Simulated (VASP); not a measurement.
# In2Au (Fm-3m) in VASP: a series of runs, part 2 of 2

VASP 6.6.1.

## 3. Single point, LDA

INCAR reads:

```
SYSTEM = In2Au
PREC = Accurate
ENCUT = 500
EDIFF = 1E-6
ISMEAR = 0
SIGMA = 0.15
LREAL = .False.
LASPH = .True.
NELM = 120
ALGO = Normal
ISIF = 2
LWAVE = .False.
LCHARG = .False.
NBANDS = 26
GGA_COMPAT = .False.
```

KPOINTS reads:

```
Automatic mesh
0
Gamma
  6 6 6
  0 0 0
```

POSCAR reads:

```
In2Au
1.0
    0.0000000000      3.2510000000      3.2510000000
    3.2510000000      0.0000000000      3.2510000000
    3.2510000000      3.2510000000      0.0000000000
In Au
2 1
Direct
    0.2500000000      0.2500000000      0.2500000000
    0.7500000000      0.7500000000      0.7500000000
    0.0000000000      0.0000000000      0.0000000000
```

Potentials or basis: VASP PAW LDA potentials, release 64 (In_d, Au).

The run is started by

```console
> cat potpaw_LDA.64/In_d/POTCAR potpaw_LDA.64/Au/POTCAR > POTCAR
> mpirun -np 1 vasp_std > vasp.out
```

OUTCAR:

```text
SYSTEM = In2Au
   PREC = Accurate
   ENCUT = 500
   EDIFF = 1E-6
   ISMEAR = 0
   LREAL = .False.
   LASPH = .True.
   NELM = 120
   ISIF = 2

 ion  position               nearest neighbor table
   1  0.250  0.250  0.250-   3 2.82   3 2.82   3 2.82   3 2.82   2 3.25   2 3.25   2 3.25   2 3.25
                             2 3.25   2 3.25
   2  0.750  0.750  0.750-   3 2.82   3 2.82   3 2.82   3 2.82   1 3.25   1 3.25   1 3.25   1 3.25
                             1 3.25   1 3.25
   3  0.000  0.000  0.000-   2 2.82   2 2.82   2 2.82   1 2.82   2 2.82   1 2.82   1 2.82   1 2.82

  LATTYP: Found a face centered cubic cell.
 ALAT       =     6.5020000000

  Lattice vectors:

 A1 = (   0.0000000000,   3.2510000000,   3.2510000000)
 A2 = (   3.2510000000,   0.0000000000,   3.2510000000)
 A3 = (   3.2510000000,   3.2510000000,   0.0000000000)

Analysis of symmetry for initial positions (statically):
=====================================================================
 Subroutine PRICEL returns:
 Original cell was already a primitive cell.

 Routine SETGRP: Setting up the symmetry group for a
 face centered cubic supercell.

 Subroutine GETGRP returns: Found 48 space group operations
 (whereof 48 operations were pure point group operations)
 out of a pool of 48 trial point group operations.

The static configuration has the point symmetry O_h .

Analysis of symmetry for dynamics (positions and initial velocities):
=====================================================================
 Subroutine PRICEL returns:
 Original cell was already a primitive cell.

 Routine SETGRP: Setting up the symmetry group for a
 face centered cubic supercell.

 Subroutine GETGRP returns: Found 48 space group operations
 (whereof 48 operations were pure point group operations)
 out of a pool of 48 trial point group operations.

The dynamic configuration has the point symmetry O_h .

 Subroutine INISYM returns: Found 48 space group operations
[... 107 lines left out ...]
   IALGO  =     38    algorithm
   IMIX   =      4    mixing-type and parameters
     AMIX     =   0.40;   BMIX     =  1.00
     AMIX_MAG =   1.60;   BMIX_MAG =  1.00
  volume/ion in A,a.u.               =      22.91       154.58
  Fermi-wavevector in a.u.,A,eV,Ry     =   1.331829  2.516792 24.133582  1.773768
  Thomas-Fermi vector in A             =   2.460810
   LORBIT       =      0    0 simple, 1 ext, 2 COOP (PROOUT), +10 PAW based schemes
   GGA     = CA    functional components
   LHFCALC =     F    Hartree Fock is set to
   AEXX    =    0.0000 exact exchange contribution
   IVDW    =     0    specifies the selected vdW correction
   LEPSILON=     F    determine dielectric tensor
   LRPA    =     F    only Hartree local field effects (RPA)
 non-spin polarized calculation
 Gauss-broadening in eV      SIGMA  =   0.15
  energy-cutoff  :      500.00
  volume of cell :       68.72
 maximum number of plane-waves:      1807
 NGX is ok and might be reduce to    36
   NGX = 17   NGY = 17   NGZ = 17

 number of electron      36.9999987 magnetization

 Free energy of the ion-electron system (eV)
  ---------------------------------------------------
  ext. energy  EPLUGINS =         0.00000000
  ---------------------------------------------------
  free energy    TOTEN  =       -11.70894051 eV

  energy without entropy =      -11.68943867  energy(sigma->0) =      -11.69918959

 E-fermi :   7.8309     XC(G=0): -11.0381

 val. band max:        7.8129936427   @ k =   0.1667   0.1667   0.0000
 cond. band min:       7.8771059308   @ k =   0.3333   0.1667   0.0000
 fundamental gap:      0.0641122881
 Fermi energy:         7.8308923362

 k-point     1 :       0.0000    0.0000    0.0000
  band No.  band energies     occupation
      1      -6.9598      2.00000
      2      -6.9598      2.00000
      3      -6.8050      2.00000
      4      -6.8050      2.00000
      5      -6.8050      2.00000
      6      -6.5220      2.00000
[... 453 lines left out ...]
     25      18.0948      0.00000
     26      19.1594      0.00000

------------------------ aborting loop because EDIFF is reached ----------------------------------------

  FORCE on cell =-STRESS in cart. coord.  units (eV):
  Direction    XX          YY          ZZ          XY          YZ          ZX
  --------------------------------------------------------------------------------------
  -------------------------------------------------------------------------------------
  Total       -0.2723289     -0.2723289     -0.2723289     -0.0000000      0.0000000     -0.0000000
  in kB       -6.3492641     -6.3492641     -6.3492641     -0.0000000      0.0000000     -0.0000000
  external PRESSURE =      -6.3492641 kB  Pullay stress =       0.0000000 kB

 VOLUME and BASIS-vectors are now :
 -----------------------------------------------------------------------------
  energy-cutoff  :      500.00
  volume of cell :       68.72
      direct lattice vectors                 reciprocal lattice vectors
     0.000000000  3.251000000  3.251000000    -0.153798831  0.153798831  0.153798831
     3.251000000  0.000000000  3.251000000     0.153798831 -0.153798831  0.153798831
     3.251000000  3.251000000  0.000000000     0.153798831  0.153798831 -0.153798831

 POSITION                                       TOTAL-FORCE (eV/Angst)
 -----------------------------------------------------------------------------------
      1.62550      1.62550      1.62550         0.000000      0.000000      0.000000
      4.87650      4.87650      4.87650        -0.000000     -0.000000     -0.000000
      0.00000      0.00000      0.00000         0.000000      0.000000     -0.000000
 -----------------------------------------------------------------------------------
    total drift:                                0.000000      0.000000      0.000000

  FREE ENERGIE OF THE ION-ELECTRON SYSTEM (eV)
  ---------------------------------------------------
  free  energy   TOTEN  =       -11.7089405051 eV

  energy  without entropy=      -11.6894386737  energy(sigma->0) =      -11.69918959
```

stdout:

```text
POSCAR found type information on POSCAR InAu
 POSCAR found :  2 types and       3 ions
 scaLAPACK will be used
 LDA part: xc-table for (Slater(with rela. corr.)+CA(PZ))
 , standard interpolation
 POSCAR, INCAR and KPOINTS ok, starting setup
 FFT: planning ... GRIDC
 FFT: planning ... GRID_SOFT
 FFT: planning ... GRID
 WAVECAR not read
 entering main loop
```

Wall time 13 s (1 thread of Intel Xeon 6975P-C (Granite Rapids), shared host); peak memory 0.18 GiB.

What came out:

| Item | Value |
| --- | --- |
| Free energy | -11.7089 eV |
| Pressure | -0.6 GPa |
| Band gap on the k mesh | zero (an odd number of electrons rules out a gap without spin polarisation) |

Caveat: spin-orbit coupling is left out, which moves the levels of the heavy elements.

The gap in the log of VASP goes by the Fermi energy; the results here count the filled bands.